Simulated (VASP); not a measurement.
# CsGdO3 (Pm-3m) in VASP: a series of runs

CsGdO3 is run at these levels: LDA+U; tasks: single point.

All numbers are computed with VASP 6.6.1; they aren't measurements. Logs are shortened: lines on timing, memory, paths and dates and some standing lists are left out, and cuts for length are marked.

**1. The cell of the first run**

Symmetry: Pm-3m, No. 221, cubic system. The conventional cell has a = 4.545 Å, b = 4.545 Å, c = 4.545 Å, α = 90.00°, β = 90.00°, γ = 90.00°. Within 4.2 Å of Cs (site symmetry m-3m) lie 12 O at 3.21 Å and 8 Gd at 3.94 Å. Gd (site symmetry m-3m) has 6 O at 2.27 Å within 3.0 Å. O (site symmetry 4/mmm) has 2 Gd at 2.27 Å within 3.0 Å.

**2. Single point, LDA+U, collinear spin, ferromagnetic start**

The input, INCAR:

```
SYSTEM = CsGdO3
  ALGO = Normal
  EDIFF = 1E-7
  ENCUT = 520
  GGA = CA
  ISIF = 2
  ISMEAR = -1
  ISPIN = 2
  LASPH = .True.
  LCHARG = .True.
  LDAU = .True.
  LDAUJ = 0 0 0
  LDAUL = -1 3 -1
  LDAUPRINT = 1
  LDAUTYPE = 2
  LDAUU = 0 2 0
  LELF = .True.
  LMAXMIX = 6
  LORBIT = 11
  LREAL = .False.
  LVHAR = .True.
  LWAVE = .False.
  MAGMOM = 0 4.9 0 0 0
  NBANDS = 34
  NELM = 150
  PREC = Accurate
  SIGMA = 0.1
```

The input, KPOINTS:

```
k-points
0
Gamma
  5 5 5
  0 0 0
```

The input, POSCAR:

```
CsGdO3
1.0
    4.5454550000      0.0000000000      0.0000000000
    0.0000000000      4.5454550000      0.0000000000
    0.0000000000      0.0000000000      4.5454550000
Cs Gd O
1 1 3
Direct
    0.0000000000      0.0000000000      0.0000000000
    0.5000000000      0.5000000000      0.5000000000
    0.5000000000      0.5000000000      0.0000000000
    0.5000000000      0.0000000000      0.5000000000
    0.0000000000      0.5000000000      0.5000000000
```

Potentials or basis: VASP PAW PBE potentials, release 64 (Cs_sv, Gd, O).

Started as:

```console
$ cat potpaw_PBE.64/Cs_sv/POTCAR potpaw_PBE.64/Gd/POTCAR potpaw_PBE.64/O/POTCAR > POTCAR
$ mpirun -np 1 vasp_std > vasp.out
```

OUTCAR:

```text
SYSTEM = CsGdO3
   EDIFF = 1E-7
   ENCUT = 520
   GGA = CA
   ISIF = 2
   ISMEAR = -1
   ISPIN = 2
   LASPH = .True.
   LORBIT = 11
   LREAL = .False.
   NELM = 150
   PREC = Accurate

 ion  position               nearest neighbor table
   1  0.000  0.000  0.000-
   2  0.500  0.500  0.500-   3 2.27   4 2.27   5 2.27   3 2.27   4 2.27   5 2.27
   3  0.500  0.500  0.000-   2 2.27   2 2.27
   4  0.500  0.000  0.500-   2 2.27   2 2.27
   5  0.000  0.500  0.500-   2 2.27   2 2.27

  LATTYP: Found a simple cubic cell.
 ALAT       =     4.5454550000

  Lattice vectors:

 A1 = (   4.5454550000,   0.0000000000,   0.0000000000)
 A2 = (   0.0000000000,   4.5454550000,   0.0000000000)
 A3 = (   0.0000000000,   0.0000000000,   4.5454550000)

Analysis of symmetry for initial positions (statically):
=====================================================================
 Subroutine PRICEL returns:
 Original cell was already a primitive cell.

 Routine SETGRP: Setting up the symmetry group for a
 simple cubic supercell.

 Subroutine GETGRP returns: Found 48 space group operations
 (whereof 48 operations were pure point group operations)
 out of a pool of 48 trial point group operations.

The static configuration has the point symmetry O_h .

Analysis of symmetry for dynamics (positions and initial velocities):
=====================================================================
 Subroutine PRICEL returns:
 Original cell was already a primitive cell.

 Routine SETGRP: Setting up the symmetry group for a
 simple cubic supercell.

 Subroutine GETGRP returns: Found 48 space group operations
 (whereof 48 operations were pure point group operations)
 out of a pool of 48 trial point group operations.

The dynamic configuration has the point symmetry O_h .

Analysis of structural, dynamic, and magnetic symmetry:
=====================================================================
 Subroutine PRICEL returns:
 Original cell was already a primitive cell.

 Routine SETGRP: Setting up the symmetry group for a
 simple cubic supercell.

 Subroutine GETGRP returns: Found 48 space group operations
 (whereof 48 operations were pure point group operations)
 out of a pool of 48 trial point group operations.

The overall configuration has the point symmetry O_h .

 Subroutine INISYM returns: Found 48 space group operations
 (whereof 48 operations are pure point group operations),
 and found     1 'primitive' translations

----------------------------------------------------------------------------------------

                                     Primitive cell

  volume of cell :      93.9144

  direct lattice vectors                    reciprocal lattice vectors
     4.545455000  0.000000000  0.000000000     0.219999978  0.000000000  0.000000000
[... 131 lines left out ...]
  0.0000  0.0000 -0.0000  0.0000  0.0083 -0.0000  0.9768

spin component  2

  0.0234 -0.0000  0.0109  0.0000  0.0000 -0.0000 -0.0000
 -0.0000  0.0002 -0.0000 -0.0000  0.0000 -0.0000  0.0000
  0.0109 -0.0000  0.0178  0.0000  0.0000  0.0000 -0.0000
  0.0000 -0.0000  0.0000  0.0318  0.0000 -0.0000 -0.0000
  0.0000  0.0000  0.0000  0.0000  0.0178 -0.0000 -0.0109
 -0.0000 -0.0000  0.0000 -0.0000 -0.0000  0.0093 -0.0000
 -0.0000  0.0000 -0.0000 -0.0000 -0.0109 -0.0000  0.0234

 occupancies and eigenvectors

  o =  0.0002  v =  0.0000  0.0000  0.0000  0.0000  0.0000  0.0000  0.0000  0.0000  1.0000 -0.0000  0.0000  0.0000  0.0000  0.0000      0.0000  0.0000  0.0000  0.0000  0.0000  0.0000  0.0000  0.0000  0.0000  0.0000  0.0000  0.0000  0.0000  0.0000
  o =  0.0093  v =  0.0000  0.0000  0.0000  0.0000  0.0000  0.0000  0.0000  0.0000 -0.0000 -0.0000 -0.0000  0.7906 -0.0000  0.6124      0.0000  0.0000  0.0000  0.0000  0.0000  0.0000  0.0000  0.0000  0.0000  0.0000  0.0000  0.0000  0.0000  0.0000
  o =  0.0093  v =  0.0000  0.0000  0.0000  0.0000  0.0000  0.0000  0.0000  0.6124 -0.0000 -0.7906 -0.0000 -0.0000  0.0000 -0.0000      0.0000  0.0000  0.0000  0.0000  0.0000  0.0000  0.0000  0.0000  0.0000  0.0000  0.0000  0.0000  0.0000  0.0000
  o =  0.0093  v =  0.0000  0.0000  0.0000  0.0000  0.0000  0.0000  0.0000  0.0000  0.0000 -0.0000 -0.0000 -0.0000 -1.0000 -0.0000      0.0000  0.0000  0.0000  0.0000  0.0000  0.0000  0.0000  0.0000  0.0000  0.0000  0.0000  0.0000  0.0000  0.0000
  o =  0.0318  v =  0.0000  0.0000  0.0000  0.0000  0.0000  0.0000  0.0000  0.0000  0.0000  0.0000 -0.0005 -0.6124  0.0000  0.7906      0.0000  0.0000  0.0000  0.0000  0.0000  0.0000  0.0000  0.0000  0.0000  0.0000  0.0000  0.0000  0.0000  0.0000
  o =  0.0318  v =  0.0000  0.0000  0.0000  0.0000  0.0000  0.0000  0.0000  0.7906  0.0000  0.6124 -0.0000  0.0000  0.0000 -0.0000      0.0000  0.0000  0.0000  0.0000  0.0000  0.0000  0.0000  0.0000  0.0000  0.0000  0.0000  0.0000  0.0000  0.0000
  o =  0.0318  v =  0.0000  0.0000  0.0000  0.0000  0.0000  0.0000  0.0000 -0.0000 -0.0000 -0.0000 -1.0000  0.0003  0.0000 -0.0004      0.0000  0.0000  0.0000  0.0000  0.0000  0.0000  0.0000  0.0000  0.0000  0.0000  0.0000  0.0000  0.0000  0.0000
  o =  0.9704  v =  0.0000 -0.0000  0.0000  1.0000  0.0003  0.0000 -0.0004  0.0000  0.0000  0.0000  0.0000  0.0000  0.0000  0.0000      0.0000  0.0000  0.0000  0.0000  0.0000  0.0000  0.0000  0.0000  0.0000  0.0000  0.0000  0.0000  0.0000  0.0000
  o =  0.9704  v =  0.0000  0.0000 -0.0000 -0.0005  0.6124  0.0000 -0.7906  0.0000  0.0000  0.0000  0.0000  0.0000  0.0000  0.0000      0.0000  0.0000  0.0000  0.0000  0.0000  0.0000  0.0000  0.0000  0.0000  0.0000  0.0000  0.0000  0.0000  0.0000
  o =  0.9704  v = -0.7906  0.0000 -0.6124  0.0000 -0.0000 -0.0000  0.0000  0.0000  0.0000  0.0000  0.0000  0.0000  0.0000  0.0000      0.0000  0.0000  0.0000  0.0000  0.0000  0.0000  0.0000  0.0000  0.0000  0.0000  0.0000  0.0000  0.0000  0.0000
  o =  0.9874  v =  0.0000 -0.0000  0.0000 -0.0000  0.7906  0.0010  0.6124  0.0000  0.0000  0.0000  0.0000  0.0000  0.0000  0.0000      0.0000  0.0000  0.0000  0.0000  0.0000  0.0000  0.0000  0.0000  0.0000  0.0000  0.0000  0.0000  0.0000  0.0000
  o =  0.9874  v =  0.6124  0.0000 -0.7906  0.0000 -0.0000 -0.0000  0.0000  0.0000  0.0000  0.0000  0.0000  0.0000  0.0000  0.0000      0.0000  0.0000  0.0000  0.0000  0.0000  0.0000  0.0000  0.0000  0.0000  0.0000  0.0000  0.0000  0.0000  0.0000
  o =  0.9874  v =  0.0000 -0.0000  0.0000  0.0000  0.0008 -1.0000  0.0006  0.0000  0.0000  0.0000  0.0000  0.0000  0.0000  0.0000      0.0000  0.0000  0.0000  0.0000  0.0000  0.0000  0.0000  0.0000  0.0000  0.0000  0.0000  0.0000  0.0000  0.0000
  o =  0.9888  v =  0.0000 -1.0000  0.0000 -0.0000 -0.0000  0.0000 -0.0000  0.0000  0.0000  0.0000  0.0000  0.0000  0.0000  0.0000      0.0000  0.0000  0.0000  0.0000  0.0000  0.0000  0.0000  0.0000  0.0000  0.0000  0.0000  0.0000  0.0000  0.0000

 number of electron      45.0000011 magnetization       5.0019492

 Free energy of the ion-electron system (eV)
  ---------------------------------------------------
  ext. energy  EPLUGINS =         0.00000000
  ---------------------------------------------------
  free energy    TOTEN  =       -39.17638668 eV

  energy without entropy =      -39.02108138  energy(sigma->0) =      -39.09873403

 E-fermi :  -0.0408     XC(G=0): -10.2986

 val. band max:       -0.0450231224   @ k =   0.2000   0.2000   0.2000
 cond. band min:      -0.0174883998   @ k =   0.4000   0.2000   0.2000
 fundamental gap:      0.0275347226
 Fermi energy:        -0.0407877656

 spin component 1

 k-point     1 :       0.0000    0.0000    0.0000
  band No.  band energies     occupation
      1     -41.8320      1.00000
      2     -19.5243      1.00000
      3     -19.5243      1.00000
      4     -19.5243      1.00000
      5     -18.8374      1.00000
      6     -15.0829      1.00000
[... 359 lines left out ...]
     33       8.3870      0.00000
     34      10.3621      0.00000
 Fermi energy:        -0.0407877656

 spin component 2

 k-point     1 :       0.0000    0.0000    0.0000
  band No.  band energies     occupation
      1     -39.0447      1.00000
      2     -18.8659      1.00000
      3     -17.5969      1.00000
      4     -17.5969      1.00000
      5     -17.5969      1.00000
      6     -15.8757      1.00000
[... 359 lines left out ...]
     33       8.6504      0.00000
     34      10.3364      0.00000

------------------------ aborting loop because EDIFF is reached ----------------------------------------

  FORCE on cell =-STRESS in cart. coord.  units (eV):
  Direction    XX          YY          ZZ          XY          YZ          ZX
  --------------------------------------------------------------------------------------
  -------------------------------------------------------------------------------------
  Total       -2.9690501     -2.9690501     -2.9690501     -0.0000000      0.0000000     -0.0000000
  in kB      -50.6519328    -50.6519328    -50.6519328     -0.0000000      0.0000000     -0.0000000
  external PRESSURE =     -50.6519328 kB  Pullay stress =       0.0000000 kB

 VOLUME and BASIS-vectors are now :
 -----------------------------------------------------------------------------
  energy-cutoff  :      520.00
  volume of cell :       93.91
      direct lattice vectors                 reciprocal lattice vectors
     4.545455000  0.000000000  0.000000000     0.219999978  0.000000000  0.000000000
     0.000000000  4.545455000  0.000000000     0.000000000  0.219999978  0.000000000
     0.000000000  0.000000000  4.545455000     0.000000000  0.000000000  0.219999978

 POSITION                                       TOTAL-FORCE (eV/Angst)
 -----------------------------------------------------------------------------------
      0.00000      0.00000      0.00000         0.000000      0.000000      0.000000
      2.27273      2.27273      2.27273         0.000000      0.000000      0.000000
      2.27273      2.27273      0.00000         0.000000      0.000000      0.000000
      2.27273      0.00000      2.27273         0.000000      0.000000      0.000000
      0.00000      2.27273      2.27273         0.000000      0.000000      0.000000
 -----------------------------------------------------------------------------------
    total drift:                                0.000000      0.000000      0.000000

  FREE ENERGIE OF THE ION-ELECTRON SYSTEM (eV)
  ---------------------------------------------------
  free  energy   TOTEN  =       -39.1763866783 eV

  energy  without entropy=      -39.0210813843  energy(sigma->0) =      -39.09873403

 total charge

# of ion       s       p       d       f       tot
--------------------------------------------------
    1        1.886   4.658   0.048   0.000   6.593
    2        2.034   5.629   0.522   6.976  15.160
    3        1.569   3.277   0.000   0.000   4.846
    4        1.569   3.277   0.000   0.000   4.846
    5        1.569   3.277   0.000   0.000   4.846
--------------------------------------------------
tot          8.628  20.118   0.570   6.976  36.292

 magnetization (x)

# of ion       s       p       d       f       tot
--------------------------------------------------
    1        0.001  -0.017   0.003   0.000  -0.013
    2        0.001  -0.081   0.072   6.735   6.727
    3       -0.007  -0.513   0.000   0.000  -0.520
    4       -0.007  -0.513   0.000   0.000  -0.520
    5       -0.007  -0.513   0.000   0.000  -0.520
--------------------------------------------------
tot         -0.020  -1.636   0.075   6.735   5.154
```

Wall time 3.5 min (1 thread of Intel Xeon Platinum 8488C (Sapphire Rapids), shared host); peak memory 0.23 GiB.

What came out:

```
Free energy                                           : -39.1764 eV
Pressure                                              : -5.1 GPa
Band gap on the k mesh                                : zero (filled and empty bands overlap)
Net moment                                            : 5.00 μB per cell
Site moments                                          : Cs -0.01; Gd +6.73; O -0.52 μB
Valence electrons inside the program's atomic spheres : Cs 6.59; Gd 15.16; O 4.85
```

Eigenvalues of the final occupation matrices:
| site | spin | trace | eigenvalues |
| --- | --- | --- | --- |
| site 2 f | 1 | 6.86 | 0.97 0.97 0.97 0.99 0.99 0.99 0.99 |
| site 2 f | 2 | 0.12 | 0.00 0.01 0.01 0.01 0.03 0.03 0.03 |

Caveat: the PAW data sets were made with another functional, which shifts forces and pressure a little; spin-orbit coupling is left out, which moves the levels of the heavy elements; a cell with one magnetic atom can't hold antiferromagnetic order, which such compounds often take. The state reached can hang on the start; a lower one may exist.

**3. Single point, LDA+U, collinear spin, ferromagnetic start**

The input, INCAR:

```
PREC = Accurate
ENCUT = 520
EDIFF = 1E-6
ISMEAR = -1
SIGMA = 0.1
LREAL = False
LASPH = True
NELM = 150
ALGO = Normal
ISIF = 2
LWAVE = False
LCHARG = False
ISPIN = 2
MAGMOM = 0 4.9 0 0 0
LORBIT = 11
LMAXMIX = 6
LDAU = True
LDAUTYPE = 2
LDAUL = -1 3 -1
LDAUU = 0 4 0
LDAUJ = 0 0 0
LDAUPRINT = 1
GGA = CA
NBANDS = 34
```

The input, KPOINTS:

```
regular mesh
0
Gamma
  5 5 5
```

POSCAR is that of step 2.

Potentials or basis: VASP PAW PBE potentials, release 64 (Cs_sv, Gd, O).

Started as:

```console
$ cat potpaw_PBE.64/Cs_sv/POTCAR potpaw_PBE.64/Gd/POTCAR potpaw_PBE.64/O/POTCAR > POTCAR
$ mpirun -np 1 vasp_std > vasp.out
```

Wall time 2.9 min (1 thread of Intel Xeon Platinum 8488C (Sapphire Rapids), shared host); peak memory 0.22 GiB.

It converged, with:

```
Free energy                                           : -38.9564 eV
Pressure                                              : -4.2 GPa
Band gap on the k mesh                                : zero (filled and empty bands overlap)
Net moment                                            : 5.00 μB per cell
Site moments                                          : Cs -0.01; Gd +6.79; O -0.54 μB
Valence electrons inside the program's atomic spheres : Cs 6.59; Gd 15.17; O 4.85
```

Levels at points of the mesh, in eV from the Fermi level:
Spin up:
| k point | band 21 | band 22 | band 23 | band 24 | band 25 | band 26 | band 27 | band 28 | band 29 | band 30 |
| --- | --- | --- | --- | --- | --- | --- | --- | --- | --- | --- |
| (0.00, 0.00, 0.00) | -0.33 | -0.18 | -0.18 | -0.18 | 0.52 | 0.52 | 0.52 | 5.06 | 5.06 | 5.06 |
Spin down:
```tsv
k point	band 17	band 18	band 19	band 20	band 21	band 22	band 23	band 24
(0.00, 0.00, 0.00)	-0.98	-0.68	-0.68	-0.68	5.17	5.31	5.31	5.31
```

Eigenvalues of the final occupation matrices:
```
    site  spin  trace                         eigenvalues
site 2 f     1   6.90  0.98 0.98 0.98 0.99 0.99 0.99 0.99
site 2 f     2   0.09  0.00 0.01 0.01 0.01 0.02 0.02 0.02
```

Caveat: the PAW data sets were made with another functional, which shifts forces and pressure a little; spin-orbit coupling is left out, which moves the levels of the heavy elements; a cell with one magnetic atom can't hold antiferromagnetic order, which such compounds often take.

**4. Single point, LDA+U, collinear spin, ferromagnetic start**

The input, INCAR:

```
SYSTEM = CsGdO3
ALGO = Normal ; EDIFF = 1E-6
ENCUT = 520 ; GGA = CA
ISIF = 2 ; ISMEAR = -1
ISPIN = 2 ; LASPH = .True.
LCHARG = .False. ; LDAU = .True.
LDAUJ = 0 0 0 ; LDAUL = -1 3 -1
LDAUPRINT = 1 ; LDAUTYPE = 2
LDAUU = 0 6 0 ; LMAXMIX = 6
LORBIT = 11 ; LREAL = .False.
LWAVE = .False. ; MAGMOM = 0 4.9 0 0 0
NBANDS = 34 ; NELM = 150
PREC = Accurate ; SIGMA = 0.1
```

The input, KPOINTS:

```
k-points
0
Gamma
  5 5 5
  0 0 0
```

POSCAR is that of step 3.

Potentials or basis: VASP PAW PBE potentials, release 64 (Cs_sv, Gd, O).

Started as:

```console
$ cat potpaw_PBE.64/Cs_sv/POTCAR potpaw_PBE.64/Gd/POTCAR potpaw_PBE.64/O/POTCAR > POTCAR
$ mpirun -np 1 vasp_std > vasp.out
```

OUTCAR:

```text
SYSTEM = CsGdO3
   EDIFF = 1E-6
   ENCUT = 520
   GGA = CA
   ISIF = 2
   ISMEAR = -1
   ISPIN = 2
   LASPH = .True.
   LORBIT = 11
   LREAL = .False.
   NELM = 150
   PREC = Accurate

 ion  position               nearest neighbor table
   1  0.000  0.000  0.000-
   2  0.500  0.500  0.500-   3 2.27   4 2.27   5 2.27   3 2.27   4 2.27   5 2.27
   3  0.500  0.500  0.000-   2 2.27   2 2.27
   4  0.500  0.000  0.500-   2 2.27   2 2.27
   5  0.000  0.500  0.500-   2 2.27   2 2.27

  LATTYP: Found a simple cubic cell.
 ALAT       =     4.5454550000

[... 1002 lines left out ...]

 POSITION                                       TOTAL-FORCE (eV/Angst)
 -----------------------------------------------------------------------------------
      0.00000      0.00000      0.00000         0.000000      0.000000      0.000000
      2.27273      2.27273      2.27273         0.000000      0.000000      0.000000
      2.27273      2.27273      0.00000         0.000000      0.000000      0.000000
      2.27273      0.00000      2.27273         0.000000      0.000000      0.000000
      0.00000      2.27273      2.27273         0.000000      0.000000      0.000000
 -----------------------------------------------------------------------------------
    total drift:                                0.000000      0.000000      0.000000

  FREE ENERGIE OF THE ION-ELECTRON SYSTEM (eV)
  ---------------------------------------------------
  free  energy   TOTEN  =       -38.7862547904 eV

  energy  without entropy=      -38.6360875727  energy(sigma->0) =      -38.71117118

 total charge

# of ion       s       p       d       f       tot
--------------------------------------------------
    1        1.886   4.657   0.048   0.000   6.592
    2        2.034   5.634   0.521   6.988  15.177
    3        1.570   3.278   0.000   0.000   4.848
    4        1.570   3.278   0.000   0.000   4.848
    5        1.570   3.278   0.000   0.000   4.848
--------------------------------------------------
tot          8.630  20.126   0.569   6.988  36.313

 magnetization (x)

# of ion       s       p       d       f       tot
--------------------------------------------------
    1        0.001  -0.019   0.004   0.000  -0.014
    2        0.001  -0.085   0.073   6.841   6.830
    3       -0.008  -0.540   0.000   0.000  -0.549
    4       -0.008  -0.540   0.000   0.000  -0.549
    5       -0.008  -0.540   0.000   0.000  -0.549
--------------------------------------------------
tot         -0.022  -1.725   0.076   6.841   5.171
```

Run time: 6.4 min. Hardware: 1 thread of Intel Xeon Platinum 8488C (Sapphire Rapids), shared host; peak memory 0.22 GiB.

Results:

```
Free energy                                           : -38.7863 eV
Pressure                                              : -3.6 GPa
Band gap on the k mesh                                : zero (filled and empty bands overlap)
Net moment                                            : 5.00 μB per cell
Site moments                                          : Cs -0.01; Gd +6.83; O -0.55 μB
Valence electrons inside the program's atomic spheres : Cs 6.59; Gd 15.18; O 4.85
```

Eigenvalues of the final occupation matrices:
| site | spin | trace | eigenvalues |
| --- | --- | --- | --- |
| site 2 f | 1 | 6.92 | 0.99 0.99 0.99 0.99 0.99 0.99 0.99 |
| site 2 f | 2 | 0.08 | 0.00 0.01 0.01 0.01 0.02 0.02 0.02 |

Caveat: the PAW data sets were made with another functional, which shifts forces and pressure a little; spin-orbit coupling is left out, which moves the levels of the heavy elements; a cell with one magnetic atom can't hold antiferromagnetic order, which such compounds often take.

**5. The runs side by side**

| U | gap on the mesh (eV) | pressure (GPa) | moment (μB) |
| --- | --- | --- | --- |
| Gd f U = 2.0 eV | none | -5.1 | 5.00 |
| Gd f U = 4.0 eV | none | -4.2 | 5.00 |
| Gd f U = 6.0 eV | none | -3.6 | 5.00 |

Alike in all rows: task single point; level LDA+U; potentials or basis VASP PAW PBE potentials, release 64 (Cs_sv, Gd, O); spin collinear, ferromagnetic start; cell as given; k mesh 5 × 5 × 5; cutoff (eV) 520; smearing fermi-dirac 0.1 eV.

Every run on the cell as given and a fine mesh finds a metal.

Caveats: the PAW data sets were made with another functional, which shifts forces and pressure a little; spin-orbit coupling is left out, which moves the levels of the heavy elements; a cell with one magnetic atom can't hold antiferromagnetic order, which such compounds often take.

Total energies depend on the potentials used, so only differences within one code and one set of settings carry meaning.
